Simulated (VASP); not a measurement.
# C (Diamond) with PBE + D3(BJ): from relaxation to properties

What structure and properties does PBE + D3(BJ) give C (Diamond), and how near are they to the measured ones? The steps: relaxing cell and atoms (PBE + D3(BJ)), single point with fields (PBE + D3(BJ)), band structure (PBE + D3(BJ)), total and projected DOS (PBE + D3(BJ)), zone-centre phonons (PBE + D3(BJ)), elastic constants (PBE + D3(BJ)), independent-particle dielectric function (PBE + D3(BJ)), bands along the symmetry lines (HSE06) and band structure (TB-mBJ). The start is a cell from a database of measured crystal structures.

Method: PBE with D3(BJ); plane waves and PAW (C), in the first sound run; inputs show where later runs differ, in VASP 6.6.1.

**Measured values to reproduce.**

For C, diamond (bulk crystal), “Fermi level pinning by defects can explain the large reported carbon 1s binding energy variations in diamond” (2019, arxiv:1902.02958) quotes earlier work: lattice constant a (cubic lattice constant, experimental literature value) 3.5669 Å [literature value used as input for the calculation cells; temperature not stated].

“Damage-free highly efficient plasma-assisted polishing of a 20-mm square large mosaic single crystal diamond substrate” (2020, pmc:7655941) reports for C, diamond, by confocal micro-Raman, 532 nm excitation (mosaic (100) single crystal grown by microwave plasma CVD with nitrogen addition, plasma-assisted polished area): Raman mode (first-order diamond Raman line (zone-centre optical phonon), average …) 1332.9 cm⁻¹ [average over several points on polished mosaic CVD crystal; slightly shifted and …].

For C, diamond (bulk crystal), “Strain broadening of the 1042-nm zero-phonon line of the NV- center in diamond: a promising spectroscopic tool for defect tomography” (2017, arxiv:1701.05631) quotes earlier work: bulk modulus (bulk modulus of diamond, quoted experimental value) 443 GPa [passing remark in the paper's DFT part; literature experimental value with no source or …].

Report form: the programs' logs are mostly left out.

## (1) Set-up

Before any relaxation, the start is as follows. The structure is cubic, space group Fd-3m (No. 227). The conventional cell has a = 3.567 Å, b = 3.567 Å, c = 3.567 Å, α = 90.00°, β = 90.00°, γ = 90.00°. Nearest to C lie 4 C at 1.54 Å.

Coordinates:

```cif
data_structure
_symmetry_space_group_name_H-M 'P 1'
_symmetry_Int_Tables_number 1
_cell_length_a 2.5221
_cell_length_b 2.5221
_cell_length_c 2.5221
_cell_angle_alpha 60.000
_cell_angle_beta 60.000
_cell_angle_gamma 60.000
_cell_volume 11.34
loop_
_atom_site_label
_atom_site_type_symbol
_atom_site_fract_x
_atom_site_fract_y
_atom_site_fract_z
_atom_site_occupancy
C1 C 0.00000 0.00000 0.00000 1
C2 C 0.25000 0.25000 0.25000 1
```

## (2) Relaxing cell and atoms (PBE + D3(BJ))

Properties are meant for the cell that this level of theory prefers, so cell and atoms are relaxed first (ISIF = 3) until forces and stress are small; EDIFFG sets the threshold. PBE, the usual starting point, adds the gradient of the density. A dispersion term adds the long-range attraction that semilocal functionals lack. D3 with Becke-Johnson damping keeps a finite attraction at short range.

File INCAR:

```
SYSTEM = C
PREC = Accurate
ENCUT = 520
EDIFF = 1E-06
NELM = 100
ISMEAR = 0
SIGMA = 0.05
LREAL = .FALSE.
ALGO = Normal
GGA = PE
IVDW = 12
NBANDS = 10
LORBIT = 11
LWAVE = .FALSE.
LCHARG = .FALSE.
KPAR = 2
IBRION = 2
NSW = 60
ISIF = 3
EDIFFG = -0.01
```

File POSCAR:

```
C
1.0
    0.0000000000      1.7833700000      1.7833700000
    1.7833700000      0.0000000000      1.7833700000
    1.7833700000      1.7833700000      0.0000000000
C
2
Direct
    0.0000000000      0.0000000000      0.0000000000
    0.2500000000      0.2500000000      0.2500000000
```

File KPOINTS:

```
Automatic mesh
0
Gamma
13 13 13
0 0 0
```

PAW data sets: C (PBE family, release 64).

Launch:

```console
$ mpirun -np 2 vasp_std
```

It took 16 s on 2 MPI ranks of AMD EPYC 7R43, shared host; peak memory 0.21 GiB.

The gap is read on the k-mesh alone, so it is an upper bound where the band edges lie off the mesh, and a coarse mesh can show a gap where there is none. The run keeps the 48 symmetry operations of its start, so it cannot find a distortion of lower symmetry.

Relaxation path:

```
step  energy less that of the first step (eV)  largest force (eV/Å)  pressure (GPa)  volume (Å³)
   1                                   0.0000                0.0000           -2.92        11.34
   2                                   0.0004                0.0000            3.74        11.17
   3                                  -0.0007                0.0000            0.00        11.27
```

```
conventional cell, symmetrised  before  after  change
                         a (Å)   3.567  3.559  -0.2 %
                         b (Å)   3.567  3.559  -0.2 %
                         c (Å)   3.567  3.559  -0.2 %
              volume (Å³/atom)    5.67   5.63  -0.7 %
```

Final coordinates:

```xyz
2
Lattice="0.0000 1.7794 1.7794 1.7794 0.0000 1.7794 1.7794 1.7794 0.0000" Properties=species:S:1:pos:R:3 pbc="T T T"
C     0.0000    0.0000    0.0000
C     0.8897    0.8897    0.8897
```

Numbers from this step:

| Property | Result |
| --- | --- |
| electrons | 8 |
| bands | 10 |
| irreducible k-points | 84 |
| symmetry operations | 48 |
| free energy (TOTEN) | -18.57 eV |
| Fermi energy | 10.06 eV |
| pressure | -0.001597 GPa |
| metallic, judged on the points sampled | no |
| valence top at k | 0, 0, 0 |
| conduction bottom at k | 0.3846, 0.3846, 0 |
| least direct gap at k | 0, 0, 0 |
| SCF cycles over all ionic steps | 19 |
| gap on the k-mesh | 4.156 eV |
| least direct gap on the k-mesh | 5.609 eV |

It ends with forces that vanish by symmetry and a pressure of 0.00 GPa. The volume lies -0.7 % from that of the database's start, part of which can be the thermal and zero-point expansion of its experiment.

## (3) Single point with fields (PBE + D3(BJ))

A single point on the relaxed cell gives a clean self-consistent state, with density, ELF and potential written out.

Edit INCAR of step 2 so:

```diff
@@ -14,7 +14,5 @@
 LWAVE = .FALSE.
-LCHARG = .FALSE.
-KPAR = 2
-IBRION = 2
-NSW = 60
-ISIF = 3
-EDIFFG = -0.01
+LCHARG = .TRUE.
+ISIF = 2
+LELF = .TRUE.
+LVHAR = .TRUE.
```

File POSCAR:

```
C
1.0
    0.0000000000      1.7793663622      1.7793663622
    1.7793663622      0.0000000000      1.7793663622
    1.7793663622      1.7793663622      0.0000000000
C
2
Direct
    0.0000000000      0.0000000000      0.0000000000
    0.2500000000      0.2500000000      0.2500000000
```

KPOINTS is that of step 2.

Launch:

```console
$ mpirun -np 2 vasp_std
```

The job ended after 12 s (2 MPI ranks; peak memory 0.18 GiB).

Numbers from this step:

```yaml
scf_cycles: 11
pressure: 0.03037 GPa
gap_on_the_k_mesh: 4.157 eV
least_direct_gap_on_the_k_mesh: 5.608 eV
```

Valence electrons inside each PAW sphere by angular momentum. Sphere charges, by row:

```
atom  s (e)  p (e)  d (e)  tot (e)
  C1   0.83  1.755      0    2.585
  C2   0.83  1.755      0    2.585
```

Electrostatic potential energy in the ac plane of a cell with a along [110], b along [-110] and c along [001] of the cube at fractional y = 0.000, with atoms of C within 0.2 Å of it. With pseudopotentials it is smooth inside the atoms' cores, unlike the true potential.

Ten even steps from '_' (-40 eV) to '@' (1 eV), each cell a mean:
```
@@@@##==++%%@@@@@@##==++%%@@
@@%%....__++@@@@%%....__++@@
****__::__==******__::__==**
__::++--==++____::++--==++__
==__##@@%%==__==__##@@%%==__
..++@@@@@@##::..++@@@@@@##::
%%@@@@@@@@@@%%%%@@@@@@@@@@%%
@@@@@@@@@@@@@@@@@@@@@@@@@@@@
@@@@@@@@@@@@@@@@@@@@@@@@@@@@
```
Columns run along a (5.0 Å; values clipped at the 3rd and 97th percentile), rows up along c (3.6 Å), edges of the conventional cell, whose origin can differ from the input's. Atoms in or near the plane, at fractional coordinates: C at (0.00, 0.50), C at (0.50, 0.50), C at (0.25, 0.75), C at (0.75, 0.75).

Valence density in the ac plane of a cell with a along [110], b along [-110] and c along [001] of the cube at fractional y = 0.000, with atoms of C within 0.2 Å of it. It is the smooth field of the valence electrons, not physical close to the nuclei.

Values in e/Å³, 9 rows by 14 columns, each cell a mean:
```
0.1 0.3 0.7 1.1 0.9 0.4 0.2 0.1 0.3 0.7 1.1 0.9 0.4 0.2
0.3 0.6 1.3 1.6 1.5 0.9 0.4 0.3 0.6 1.3 1.6 1.5 0.9 0.4
1.0 1.2 1.7 1.6 1.8 1.5 1.0 1.0 1.2 1.7 1.6 1.8 1.5 1.0
1.7 1.7 1.4 1.3 1.3 1.6 1.7 1.7 1.7 1.4 1.3 1.3 1.6 1.7
1.5 1.4 0.8 0.5 0.6 1.1 1.6 1.5 1.4 0.8 0.5 0.6 1.1 1.6
1.4 0.9 0.4 0.2 0.2 0.6 1.2 1.4 0.9 0.4 0.2 0.2 0.6 1.2
0.6 0.4 0.2 0.1 0.1 0.3 0.5 0.6 0.4 0.2 0.1 0.1 0.3 0.5
0.2 0.2 0.1 0.2 0.1 0.2 0.2 0.2 0.2 0.1 0.2 0.1 0.2 0.2
0.1 0.2 0.3 0.4 0.3 0.2 0.1 0.1 0.2 0.3 0.4 0.3 0.2 0.1
```
Columns run along a (5.0 Å), rows up along c (3.6 Å), edges of the conventional cell, whose origin can differ from the input's. Atoms in or near the plane, at fractional coordinates: C at (0.00, 0.50), C at (0.50, 0.50), C at (0.25, 0.75), C at (0.75, 0.75).

ELF in the ac plane of a cell with a along [110], b along [-110] and c along [001] of the cube at fractional y = 0.000, with atoms of C within 0.2 Å of it. It is the smooth field of the valence electrons, not physical close to the nuclei.

Ten even steps from '0' (0.03) to '9' (0.89), each cell a mean:
```
02565310256531
35523543552354
79725987972598
48978964897896
15645721564572
55301455530145
53000245300024
10000001000000
00132100013210
```
Columns run along a (5.0 Å), rows up along c (3.6 Å), edges of the conventional cell, whose origin can differ from the input's. Atoms in or near the plane, at fractional coordinates: C at (0.00, 0.50), C at (0.50, 0.50), C at (0.25, 0.75), C at (0.75, 0.75).

In this run the pressure is 0.03 GPa, small enough to go on; single stress components reach 0.03 GPa.

## (4) Band structure (PBE + D3(BJ))

Levels along the symmetry lines show where the bands peak and cross; KPOINTS_OPT computes them in the converged potential.

File INCAR:

```
SYSTEM = C
PREC = Accurate
ENCUT = 520
EDIFF = 1E-06
NELM = 100
ISMEAR = 0
SIGMA = 0.05
LREAL = .FALSE.
ALGO = Normal
GGA = PE
IVDW = 12
NBANDS = 16
LORBIT = 11
LWAVE = .FALSE.
LCHARG = .FALSE.
KPAR = 2
```

POSCAR is that of step 3.

KPOINTS is that of step 3.

File KPOINTS_OPT:

```
Line mode
16
Line-mode
Reciprocal
  0.00000000   0.00000000   0.00000000 GAMMA
  0.50000000   0.00000000   0.50000000 X

  0.50000000   0.00000000   0.50000000 X
  0.50000000   0.25000000   0.75000000 W

  0.50000000   0.25000000   0.75000000 W
  0.37500000   0.37500000   0.75000000 K

  0.37500000   0.37500000   0.75000000 K
  0.00000000   0.00000000   0.00000000 GAMMA

  0.00000000   0.00000000   0.00000000 GAMMA
  0.50000000   0.50000000   0.50000000 L

  0.50000000   0.50000000   0.50000000 L
  0.62500000   0.25000000   0.62500000 U

  0.62500000   0.25000000   0.62500000 U
  0.50000000   0.25000000   0.75000000 W

  0.50000000   0.25000000   0.75000000 W
  0.50000000   0.50000000   0.50000000 L

  0.50000000   0.50000000   0.50000000 L
  0.37500000   0.37500000   0.75000000 K

  0.62500000   0.25000000   0.62500000 U
  0.50000000   0.00000000   0.50000000 X
```

Launch:

```console
$ mpirun -np 2 vasp_std
```

Run time: 26 s. Hardware: 2 MPI ranks; peak memory 0.22 GiB.

Numbers from this step:

```yaml
bands: 16
fermi_energy: 10.05 eV
pressure: 0.03598 GPa
least_gap_on_mesh_and_path: 4.143 eV
least_direct_gap_on_mesh_and_path: 5.608 eV
conduction_bottom_at_k: 0.3667, 0, 0.3667
```

Electronic bands along the path, in eV, zero at the valence-band top; v1 is the highest filled band, c1 the lowest empty one:

```
          point      v3     v2     v1     c1     c2     c3     c4
              Γ    0.00   0.00   0.00   5.61   5.61   5.61  13.49
0.53 of the way   -5.03  -4.42  -4.42   4.38   9.75  12.16  12.16
              X  -12.81  -6.34  -6.34   4.77   4.77  16.91  16.91
0.47 of the way  -12.51  -7.26  -7.26   6.65   6.65  15.83  15.83
              W  -12.01  -8.38  -8.38  10.65  10.65  12.41  12.41
0.47 of the way  -11.70  -9.09  -6.77   7.71  10.88  13.42  14.30
              K  -11.78  -9.38  -5.40   5.69  10.80  14.45  15.74
0.47 of the way   -7.01  -6.04  -2.00   8.52   8.63  10.55  13.76
              Γ    0.00   0.00   0.00   5.61   5.61   5.61  13.49
0.53 of the way   -7.19  -1.89  -1.89   7.95   7.95   8.32  14.88
              L  -13.45  -2.82  -2.82   8.49   8.49   8.94  15.76
0.47 of the way  -12.77  -5.58  -3.84   7.32  10.63  11.52  15.19
              U  -11.78  -9.38  -5.40   5.69  10.80  14.45  15.74
0.47 of the way  -11.71  -9.16  -6.50   7.29  10.87  13.62  14.60
              W  -12.01  -8.38  -8.38  10.65  10.65  12.41  12.41
0.47 of the way  -12.30  -6.67  -4.96   8.39   9.62  13.45  14.79
              L  -13.45  -2.82  -2.82   8.49   8.49   8.94  15.76
0.47 of the way  -12.77  -5.58  -3.84   7.32  10.63  11.52  15.19
              K  -11.78  -9.38  -5.40   5.69  10.80  14.45  15.74
      jump to U  -11.78  -9.38  -5.40   5.69  10.80  14.45  15.74
0.47 of the way  -12.52  -7.75  -6.06   5.04   6.92  16.12  16.52
              X  -12.81  -6.34  -6.34   4.77   4.77  16.91  16.91
```

The path finds the gap of the mesh within 0.02 eV, so the mesh comes close to both band edges.

## (5) Total and projected DOS (PBE + D3(BJ))

A density of states needs more k-points than a total energy, and tetrahedra (ISMEAR = -5) or a smearing that fits the mesh; LORBIT projects the states on the PAW spheres. The mesh is finer than in the run before.

Edit INCAR of step 4 so:

```diff
@@ -5,3 +5,3 @@
 NELM = 100
-ISMEAR = 0
+ISMEAR = -5
 SIGMA = 0.05
@@ -16 +16,2 @@
 KPAR = 2
+NEDOS = 2001
```

POSCAR is that of step 4.

File KPOINTS:

```
Automatic mesh
0
Gamma
19 19 19
0 0 0
```

Launch:

```console
$ mpirun -np 2 vasp_std
```

Wall time 30 s (2 MPI ranks); peak memory 0.24 GiB; 58 s of CPU time.

Numbers from this step:

```
irreducible k-points   : 220
Fermi energy           : 9.833 eV
pressure               : 0.03160 GPa
conduction bottom at k : 0.3684, 0.3684, 0
gap on the k-mesh      : 4.144 eV
```

The density of states has structure finer than the step of the table below, so its rows give means over 0.5 eV, whole bins alone (the curve runs from -12.0 to 12.1 eV). Peaks (eV: height): total -11.50: 0.697, -6.30: 0.808, 8.23: 1.19, 9.30: 0.981, 12.00: 0.696; C p -11.50: 0.218, -6.17: 0.477, 8.23: 0.503, 8.85: 0.428, 9.30: 0.407; C s -11.41: 0.223, 8.15: 0.0964, 9.30: 0.142, 12.00: 0.131.

States under -12.0 eV and over 12.1 eV are left out. Density of states against energy, zero at the valence-band top; means over each step; values in states/eV/cell:

```
energy (eV)    total     C p      C s
      -11.5    0.626   0.197    0.198
      -11.0    0.434   0.142    0.134
      -10.5    0.340   0.116    0.101
      -10.0    0.285   0.102   0.0820
       -9.5    0.271   0.104   0.0692
       -9.0    0.421   0.190   0.0654
       -8.5    0.527   0.253   0.0671
       -8.0    0.508   0.250   0.0645
       -7.5    0.535   0.275   0.0596
       -7.0    0.596   0.321   0.0561
       -6.5    0.705   0.403   0.0496
       -6.0    0.788   0.469   0.0448
       -5.5    0.751   0.457   0.0380
       -5.0    0.731   0.456   0.0332
       -4.5    0.702   0.450   0.0267
       -4.0    0.680   0.446   0.0216
       -3.5    0.656   0.442   0.0174
       -3.0    0.615   0.424   0.0131
       -2.5    0.418   0.291  0.00945
       -2.0    0.300   0.211  0.00633
       -1.5    0.221   0.158  0.00413
       -1.0    0.154   0.112  0.00221
       -0.5   0.0920  0.0680   8.8e-4
        0.0   0.0138  0.0104   7.4e-5
        0.5        0       0        0
        1.0        0       0        0
        1.5        0       0        0
        2.0        0       0        0
        2.5        0       0        0
        3.0        0       0        0
        3.5        0       0        0
        4.0  0.00201  4.3e-4   4.2e-4
        4.5    0.104  0.0234   0.0211
        5.0    0.233  0.0579   0.0429
        5.5    0.363   0.108   0.0564
        6.0    0.471   0.156   0.0634
        6.5    0.544   0.189   0.0680
        7.0    0.621   0.229   0.0704
        7.5    0.733   0.286   0.0743
        8.0     1.01   0.416   0.0877
        8.5    0.909   0.391   0.0838
        9.0    0.896   0.374    0.125
        9.5    0.888   0.368    0.127
       10.0    0.862   0.366    0.106
       10.5    0.777   0.341   0.0952
       11.0    0.549   0.254   0.0691
       11.5    0.533   0.249   0.0777
```

The gap on this mesh is 4.14 eV. In the top eV of the valence band the largest shares in the PAW spheres are C p 74 %; in the lowest eV of the conduction band, C p 24 % and C s 19 %. The rest lies in smaller channels or between the spheres.

## (6) Zone-centre phonons (PBE + D3(BJ))

Zone-centre modes test whether the atoms sit at a minimum within this cell. IBRION = 6 takes the force constants from differences of forces between displaced cells, so the forces must be tight.

File INCAR:

```
SYSTEM = C
PREC = Accurate
ENCUT = 520
EDIFF = 1E-08
NELM = 100
ISMEAR = 0
SIGMA = 0.05
LREAL = .FALSE.
ALGO = Normal
GGA = PE
IVDW = 12
NBANDS = 10
LORBIT = 11
LWAVE = .FALSE.
LCHARG = .FALSE.
KPAR = 2
IBRION = 6
NFREE = 2
POTIM = 0.015
ISIF = 2
NSW = 1
```

POSCAR is that of step 5.

File KPOINTS:

```
Automatic mesh
0
Gamma
13 13 13
0 0 0
```

Launch:

```console
$ mpirun -np 2 vasp_std
```

It took 43 s on 2 MPI ranks; peak memory 0.29 GiB; 84 s of CPU time.

The last energy, forces, stress and levels in OUTCAR belong to the last displaced cell, not to the cell of POSCAR.

Numbers from this step:

* bands: 10
* irreducible k-points: 84
* pressure of the cell: 0.03267 GPa
* largest force of the cell: 0 eV/Å

Transverse limit, no LO-TO splitting. Modes at Γ:

```
mode  frequency (cm⁻¹)  symmetry
   1               0.0  acoustic
   2               0.0  acoustic
   3               0.0  acoustic
   4            1308.1       T2g
   5            1308.1       T2g
   6            1308.1       T2g
```

Displacements in mode 4 (1308.1 cm⁻¹), the largest set to 1:
```
C1   0.00  0.00 -1.00
C2   0.00  0.00  1.00
```

The three acoustic modes come out at zero, and all others are real. By the characters of their eigenvectors the optical modes sort into (cm⁻¹) Raman active: T2g 1308. With a centre of inversion no mode is active in both.

## (7) Elastic constants (PBE + D3(BJ))

IBRION = 6 with ISIF = 3 strains the cell both ways at fixed fractional positions, and adds the ions' share afterwards from the force constants. Stress converges slowly with the basis, so the cutoff is raised.

Edit INCAR of step 6 so:

```diff
@@ -2,4 +2,4 @@
 PREC = Accurate
-ENCUT = 520
-EDIFF = 1E-08
+ENCUT = 560
+EDIFF = 1E-07
 NELM = 100
@@ -19,3 +19,3 @@
 POTIM = 0.015
-ISIF = 2
+ISIF = 3
 NSW = 1
```

POSCAR is that of step 6.

KPOINTS is that of step 6.

Launch:

```console
$ mpirun -np 2 vasp_std
```

Run time: 3 min. Hardware: 2 MPI ranks; peak memory 0.41 GiB; 6 min of CPU time.

Numbers from this step:

* pressure of the cell: -0.3247 GPa
* mechanically stable: yes
* bulk modulus (Voigt): 439.3 GPa
* shear modulus (Voigt): 531.6 GPa
* bulk modulus (Hill): 439.3 GPa
* shear modulus (Hill): 529.0 GPa
* Young's modulus: 1132 GPa
* Poisson's ratio: 0.07038

Elastic constants with relaxed ions, Voigt order xx yy zz yz xz xy (GPa):

```
1063  128  128    0    0    0
 128 1063  128    0    0    0
 128  128 1063    0    0    0
   0    0    0  574    0    0
   0    0    0    0  574    0
   0    0    0    0    0  574
```

Elastic constants with clamped ions, Voigt order xx yy zz yz xz xy (GPa):

```
1063  128  128    0    0    0
 128 1063  128    0    0    0
 128  128 1063    0    0    0
   0    0    0  579    0    0
   0    0    0    0  579    0
   0    0    0    0    0  579
```

B/G is 0.83, which by Pugh's rule of thumb (1.75, made for nearly isotropic solids) points to a brittle solid. The Zener ratio 2C44/(C11 - C12) is 1.23, where 1 means isotropic. With the density of 3.54 g/cm³ the Hill moduli give sound speeds of 17.98 km/s (longitudinal) and 12.22 km/s (transverse), and from their mean a Debye temperature of 2230 K.

(Continued in part 2 of 2.)

[Lines on the potential files, build, host, timing and source positions are cut from VASP's logs without a mark.]

[Logs are printed without paths, hosts, clocks, repeated set-up lines and the standing remarks that a program may print on its own settings, such as how far it seeks lower states.]

[Hosts, paths, dates, database ids (printed as entryN), source tags and the programs' standing remarks are cut or masked in the printed files.]

[A measured line is paired with the nearest computed mode of its activity, which favours agreement.]

[In band tables of VASP the shares of atoms and orbitals are scaled to a sum of 1 inside the atoms' spheres.]
